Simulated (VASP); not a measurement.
# Cs2LiScF6 (Fm-3m) in VASP: further runs

Aim: see how the results for Cs2LiScF6 move with the level of theory and the settings. Levels: PBE-based screened hybrid with 35 % exact exchange, PBE-based screened hybrid with 50 % exact exchange, PBE-based screened hybrid with 75 % exact exchange. Tasks: single point.

Everything below comes from runs of VASP 6.6.1. Logs are shortened: lines on timing, memory, paths and dates and some standing lists are left out, and cuts for length are marked.

**1. The cell of the first run**

The structure is cubic, space group Fm-3m (No. 225). Conventional cell: a = 8.791 Å, b = 8.791 Å, c = 8.791 Å, α = 90.00°, β = 90.00°, γ = 90.00°. Cs (site symmetry -43m) has 12 F at 3.11 Å and 4 Li at 3.81 Å and 4 Sc at 3.81 Å within 4.1 Å. Within 3.1 Å of Li (site symmetry m-3m) lie 6 F at 2.33 Å. Within 2.7 Å of Sc (site symmetry m-3m) lie 6 F at 2.06 Å. Within 2.7 Å of F (site symmetry 4mm) lie 1 Sc at 2.06 Å and 1 Li at 2.33 Å.

**2. Single point, PBE-based screened hybrid with 35 % exact exchange**

POSCAR reads:

```
Cs2LiScF6
1.0
    0.0000000000      4.3957373378      4.3957373378
    4.3957373378      0.0000000000      4.3957373378
    4.3957373378      4.3957373378      0.0000000000
Cs Li Sc F
2 1 1 6
Direct
    0.7500000000      0.7500000000      0.7500000000
    0.2500000000      0.2500000000      0.2500000000
    0.5000000000      0.5000000000      0.5000000000
    0.0000000000      0.0000000000      0.0000000000
    0.7653322400      0.2346677600      0.2346677600
    0.2346677600      0.2346677600      0.7653322400
    0.2346677600      0.7653322400      0.7653322400
    0.2346677600      0.7653322400      0.2346677600
    0.7653322400      0.2346677600      0.7653322400
    0.7653322400      0.7653322400      0.2346677600
```

INCAR.step1 reads:

```
SYSTEM = Cs2LiScF6
ALGO = Normal ; EDIFF = 1E-5
ENCUT = 520 ; GGA = PE
ISIF = 2 ; ISMEAR = 0
LASPH = .TRUE. ; LCHARG = .FALSE.
LREAL = .FALSE. ; LUSENCCL = .FALSE.
LWAVE = .TRUE. ; NBANDS = 48
NELM = 60 ; PREC = Accurate
SIGMA = 0.01
```

INCAR.step2 reads:

```
SYSTEM = Cs2LiScF6
AEXX = 0.35 ; ALGO = Normal
EDIFF = 1E-7 ; ENCUT = 520
GGA = PE ; HFSCREEN = 0.2078
ISIF = 2 ; ISMEAR = 0
ISTART = 1 ; LASPH = .TRUE.
LCHARG = .FALSE. ; LHFCALC = .TRUE.
LREAL = .FALSE. ; LUSENCCL = .FALSE.
LWAVE = .FALSE. ; NBANDS = 48
NELM = 60 ; PREC = Accurate
PRECFOCK = Fast ; SIGMA = 0.01
```

KPOINTS reads:

```
k-points
0
G
  2 2 2
  0 0 0
```

Potentials or basis: VASP PAW PBE potentials, release 64 (Cs_sv, Li_sv, Sc_sv, F).

On the command line:

```
cat potpaw_PBE.64/Cs_sv/POTCAR potpaw_PBE.64/Li_sv/POTCAR potpaw_PBE.64/Sc_sv/POTCAR potpaw_PBE.64/F/POTCAR > POTCAR
cp INCAR.step1 INCAR
mpirun -np 1 vasp_std > vasp.out
cp INCAR.step2 INCAR
mpirun -np 1 vasp_std > vasp.out
```

OUTCAR:

```text
SYSTEM = Cs2LiScF6
   AEXX = 0.35
   EDIFF = 1E-7
   ENCUT = 520
   GGA = PE
   HFSCREEN = 0.2078
   ISIF = 2
   ISMEAR = 0
   ISTART = 1
   LASPH = .TRUE.
   LHFCALC = .TRUE.
   LREAL = .FALSE.
   NELM = 60
   PREC = Accurate
   PRECFOCK = Fast

 ion  position               nearest neighbor table
   1  0.750  0.750  0.750-
   2  0.250  0.250  0.250-
   3  0.500  0.500  0.500-
   4  0.000  0.000  0.000-   5 2.06   6 2.06   7 2.06   8 2.06   9 2.06  10 2.06
   5  0.765  0.235  0.235-   4 2.06
   6  0.235  0.235  0.765-   4 2.06
   7  0.235  0.765  0.765-   4 2.06
   8  0.235  0.765  0.235-   4 2.06
   9  0.765  0.235  0.765-   4 2.06
  10  0.765  0.765  0.235-   4 2.06

  LATTYP: Found a face centered cubic cell.
 ALAT       =     8.7914746756

  Lattice vectors:

 A1 = (   0.0000000000,   4.3957373378,   4.3957373378)
 A2 = (   4.3957373378,   0.0000000000,   4.3957373378)
 A3 = (   4.3957373378,   4.3957373378,   0.0000000000)

Analysis of symmetry for initial positions (statically):
=====================================================================
 Subroutine PRICEL returns:
 Original cell was already a primitive cell.

 Routine SETGRP: Setting up the symmetry group for a
 face centered cubic supercell.

 Subroutine GETGRP returns: Found 48 space group operations
 (whereof 48 operations were pure point group operations)
 out of a pool of 48 trial point group operations.

The static configuration has the point symmetry O_h .

Analysis of symmetry for dynamics (positions and initial velocities):
=====================================================================
 Subroutine PRICEL returns:
 Original cell was already a primitive cell.

 Routine SETGRP: Setting up the symmetry group for a
 face centered cubic supercell.

 Subroutine GETGRP returns: Found 48 space group operations
 (whereof 48 operations were pure point group operations)
 out of a pool of 48 trial point group operations.

The dynamic configuration has the point symmetry O_h .

 Subroutine INISYM returns: Found 48 space group operations
 (whereof 48 operations are pure point group operations),
 and found     1 'primitive' translations

----------------------------------------------------------------------------------------

                                     Primitive cell

  volume of cell :     169.8733

  direct lattice vectors                    reciprocal lattice vectors
     0.000000000  4.395737338  4.395737338    -0.113746560  0.113746560  0.113746560
     4.395737338  0.000000000  4.395737338     0.113746560 -0.113746560  0.113746560
     4.395737338  4.395737338  0.000000000     0.113746560  0.113746560 -0.113746560

  length of vectors
     6.216511360  6.216511360  6.216511360     0.197014821  0.197014821  0.197014821

  position of ions in fractional coordinates (direct lattice)
     0.750000000  0.750000000  0.750000000
     0.250000000  0.250000000  0.250000000
     0.500000000  0.500000000  0.500000000
     0.000000000  0.000000000  0.000000000
     0.765332240  0.234667760  0.234667760
     0.234667760  0.234667760  0.765332240
     0.234667760  0.765332240  0.765332240
     0.234667760  0.765332240  0.234667760
     0.765332240  0.234667760  0.765332240
     0.765332240  0.765332240  0.234667760

  ion indices of the primitive-cell ions
   primitive index   ion index
                 1           1
                 2           2
                 3           3
                 4           4
                 5           5
                 6           6
                 7           7
                 8           8
                 9           9
                10          10

----------------------------------------------------------------------------------------

 KPOINTS: k-points

Automatic generation of k-mesh.
 Grid dimensions read from file:
 generate k-points for:    2    2    2

 Generating k-lattice:

  Cartesian coordinates                     Fractional coordinates (reciprocal lattice)
    -0.056873280  0.056873280  0.056873280     0.500000000  0.000000000  0.000000000
     0.056873280 -0.056873280  0.056873280     0.000000000  0.500000000  0.000000000
     0.056873280  0.056873280 -0.056873280     0.000000000  0.000000000  0.500000000

  Length of vectors
     0.098507410  0.098507410  0.098507410

  Shift w.r.t. Gamma in fractional coordinates (k-lattice)
     0.000000000  0.000000000  0.000000000

 Subroutine IBZKPT returns following result:
 ===========================================

 Found      3 irreducible k-points:

 Following reciprocal coordinates:
            Coordinates               Weight
  0.000000  0.000000  0.000000      1.000000
  0.500000  0.000000  0.000000      4.000000
  0.500000  0.500000  0.000000      3.000000
   k-points           NKPTS =      3   k-points in BZ     NKDIM =      8   number of bands    NBANDS=     48
   number of dos      NEDOS =    301   number of ions     NIONS =     10
   total plane-waves  NPLWV = 110592
   dimension x,y,z NGX =    48 NGY =   48 NGZ =   48
   dimension x,y,z NGXF=    96 NGYF=   96 NGZF=   96
   ions per type =               2   1   1   6
   NGX,Y,Z   is equivalent  to a cutoff of  12.84, 12.84, 12.84 a.u.
   NGXF,Y,Z  is equivalent  to a cutoff of  25.67, 25.67, 25.67 a.u.
 SYSTEM =  Cs2LiScF6
   PREC   = accura    normal or accurate (medium, high low for compatibility)
   ISTART =      1    job   : 0-new  1-cont  2-samecut
   ICHARG =      0    charge: 1-file 2-atom 10-const
   ISPIN  =      1    spin polarized calculation?
   LNONCOLLINEAR =      F non collinear calculations
   LSORBIT =      F    spin-orbit coupling
   LASPH  =      T    aspherical Exc in radial PAW
   ENCUT  =  520.0 eV  38.22 Ry    6.18 a.u.  11.56 11.56 11.56*2*pi/ulx,y,z
   NELM   =     60;   NELMIN=  2; NELMDL=  0     # of ELM steps
   EDIFF  = 0.1E-06   stopping-criterion for ELM
   LREAL  =      F    real-space projection
   EDIFFG = 0.1E-05   stopping-criterion for IOM
   NSW    =      0    number of steps for IOM
   IBRION =     -1    ionic relax: 0-MD 1-quasi-New 2-CG
   NFREE  =      0    steps in history (QN), initial steepest desc. (CG)
   ISIF   =      2    stress and relaxation
   ISYM   =      3    0-nonsym 1-usesym 2-fastsym
   POTIM  = 0.5000    time-step for ionic-motion
   TEBEG  =    0.0;   TEEND  =   0.0 temperature during run
   PSTRESS=    0.0 pullay stress
   NELECT =      74.0000    total number of electrons
   NUPDOWN=      -1.0000    fix difference up-down
   EMIN   =  10.00;   EMAX   =-10.00  energy-range for DOS
   EFERMI =   0.00;   METHOD = LEGACY
   ISMEAR =     0;   SIGMA  =   0.01  broadening in eV -4-tet -1-fermi 0-gaus
   EFERMI_NEDOS =   21; number of points for ismear=-14 and -15
   IALGO  =     38    algorithm
   IMIX   =      1    mixing-type and parameters
     AMIX     =   0.40;   BMIX     =  1.00
     AMIX_MAG =   1.60;   BMIX_MAG =  1.00
  volume/ion in A,a.u.               =      16.99       114.64
  Fermi-wavevector in a.u.,A,eV,Ry     =   1.241015  2.345178 20.954578  1.540118
  Thomas-Fermi vector in A             =   2.375431
   LORBIT       =      0    0 simple, 1 ext, 2 COOP (PROOUT), +10 PAW based schemes
   GGA     = PE    functional components
   LHFCALC =     T    Hartree Fock is set to
   PRECFOCK=fast      Normal, Fast or Accurate (Low or Medium for compatibility)
   ENCUT4O =  -1.0   cutoff for four orbital integrals eV
   NKREDX  =     1    reduce k-point grid by
   NKREDY  =     1    reduce k-point grid by
   NKREDZ  =     1    reduce k-point grid by
   AEXX    =    0.3500 exact exchange contribution
   HFSCREEN=    0.2078 screening length (either q_TF or 0.3 A-1)
   HFSCREENC=   0.2078 screening length for correlation (either q_TF or 0.3 A-1)
   ENCUTFOCK=  -1.0 apply spherical cutoff to Coloumb kernel
   IVDW    =     0    specifies the selected vdW correction
   LEPSILON=     F    determine dielectric tensor
   LRPA    =     F    only Hartree local field effects (RPA)
 non-spin polarized calculation
 Gauss-broadening in eV      SIGMA  =   0.01
  energy-cutoff  :      520.00
  volume of cell :      169.87
 maximum number of plane-waves:      4621
 NGX is ok and might be reduce to    48
  NGX = 28; NGY = 28; NGZ = 28

 number of electron      74.0000012 magnetization

 Free energy of the ion-electron system (eV)
  ---------------------------------------------------
  ext. energy  EPLUGINS =         0.00000000
  ---------------------------------------------------
  free energy    TOTEN  =       -69.88405726 eV

  energy without entropy =      -69.88405726  energy(sigma->0) =      -69.88405726

 E-fermi :  -3.9055     XC(G=0):  -6.9016

 val. band max:       -4.1064871603   @ k =   0.0000   0.0000   0.0000
 cond. band min:       5.9173322235   @ k =   0.0000   0.0000   0.0000
 fundamental gap:     10.0238193838
 Fermi energy:        -3.9054971734

 k-point     1 :       0.0000    0.0000    0.0000
  band No.  band energies     occupation
      1     -54.4517      2.00000
      2     -49.4909      2.00000
      3     -31.0952      2.00000
      4     -31.0952      2.00000
      5     -31.0952      2.00000
      6     -25.9126      2.00000
[... 40 lines left out ...]
     47       8.4395      0.00000
     48       8.4395      0.00000

 k-point     2 :       0.5000    0.0000    0.0000
  band No.  band energies     occupation
      1     -54.4517      2.00000
      2     -49.4909      2.00000
      3     -31.0971      2.00000
      4     -31.0949      2.00000
      5     -31.0949      2.00000
      6     -25.8191      2.00000
[... 40 lines left out ...]
     47       9.3241      0.00000
     48       9.3241      0.00000

 k-point     3 :       0.5000    0.5000    0.0000
  band No.  band energies     occupation
      1     -54.4517      2.00000
      2     -49.4909      2.00000
      3     -31.0963      2.00000
      4     -31.0956      2.00000
      5     -31.0956      2.00000
      6     -25.7926      2.00000
[... 40 lines left out ...]
     47      10.0822      0.00000
     48      10.0822      0.00000

------------------------ aborting loop because EDIFF is reached ----------------------------------------

  FORCE on cell =-STRESS in cart. coord.  units (eV):
  Direction    XX          YY          ZZ          XY          YZ          ZX
  --------------------------------------------------------------------------------------
  -------------------------------------------------------------------------------------
  Total       -2.1059711     -2.1059711     -2.1059711      0.0000000      0.0000000      0.0000000
  in kB      -19.8626777    -19.8626777    -19.8626777      0.0000000      0.0000000      0.0000000
  external PRESSURE =     -19.8626777 kB  Pullay stress =       0.0000000 kB

 VOLUME and BASIS-vectors are now :
 -----------------------------------------------------------------------------
  energy-cutoff  :      520.00
  volume of cell :      169.87
      direct lattice vectors                 reciprocal lattice vectors
     0.000000000  4.395737338  4.395737338    -0.113746560  0.113746560  0.113746560
     4.395737338  0.000000000  4.395737338     0.113746560 -0.113746560  0.113746560
     4.395737338  4.395737338  0.000000000     0.113746560  0.113746560 -0.113746560

 POSITION                                       TOTAL-FORCE (eV/Angst)
 -----------------------------------------------------------------------------------
      6.59361      6.59361      6.59361         0.000000      0.000000      0.000000
      2.19787      2.19787      2.19787        -0.000000     -0.000000      0.000000
      4.39574      4.39574      4.39574         0.000000     -0.000000      0.000000
      0.00000      0.00000      0.00000         0.000000      0.000000      0.000000
      2.06308      4.39574      4.39574        -0.234494      0.000000      0.000000
      4.39574      4.39574      2.06308         0.000000      0.000000     -0.234494
      6.72840      4.39574      4.39574         0.234494      0.000000      0.000000
      4.39574      2.06308      4.39574         0.000000     -0.234494      0.000000
      4.39574      6.72840      4.39574         0.000000      0.234494      0.000000
      4.39574      4.39574      6.72840         0.000000      0.000000      0.234494
 -----------------------------------------------------------------------------------
    total drift:                                0.000000      0.000000      0.000002

  FREE ENERGIE OF THE ION-ELECTRON SYSTEM (eV)
  ---------------------------------------------------
  free  energy   TOTEN  =       -69.8840572638 eV

  energy  without entropy=      -69.8840572638  energy(sigma->0) =      -69.88405726
```

Run time: 2 min. Hardware: 1 × NVIDIA H100 80GB with 1 thread of AMD EPYC 7R13 (Zen 3), shared host; peak memory 1.4 GiB.

What came out:

```
Free energy            : -69.8841 eV
Largest force          : 0.234 eV/Å
Band gap on the k mesh : 10.02 eV
```

Forces in eV/Å, atoms in the order of the input:
```
Cs   0.000  0.000  0.000
Cs   0.000  0.000  0.000
Li   0.000  0.000  0.000
Sc   0.000  0.000  0.000
F   -0.234  0.000  0.000
F    0.000  0.000 -0.234
F    0.234  0.000  0.000
F    0.000 -0.234  0.000
F    0.000  0.234  0.000
F    0.000  0.000  0.234
```

Caveat: the k points lie up to 0.62 Å⁻¹ apart; the cutoff is under 1.25 times the usual one of these potentials, so pressure, stress and relaxed cells hold a basis-set (Pulay) error; the PAW data sets were made with another functional, which shifts forces and pressure a little; spin-orbit coupling is left out, which moves the levels of the heavy elements. A k mesh can miss the band edges.

(Part 1 of 2 ends here.)
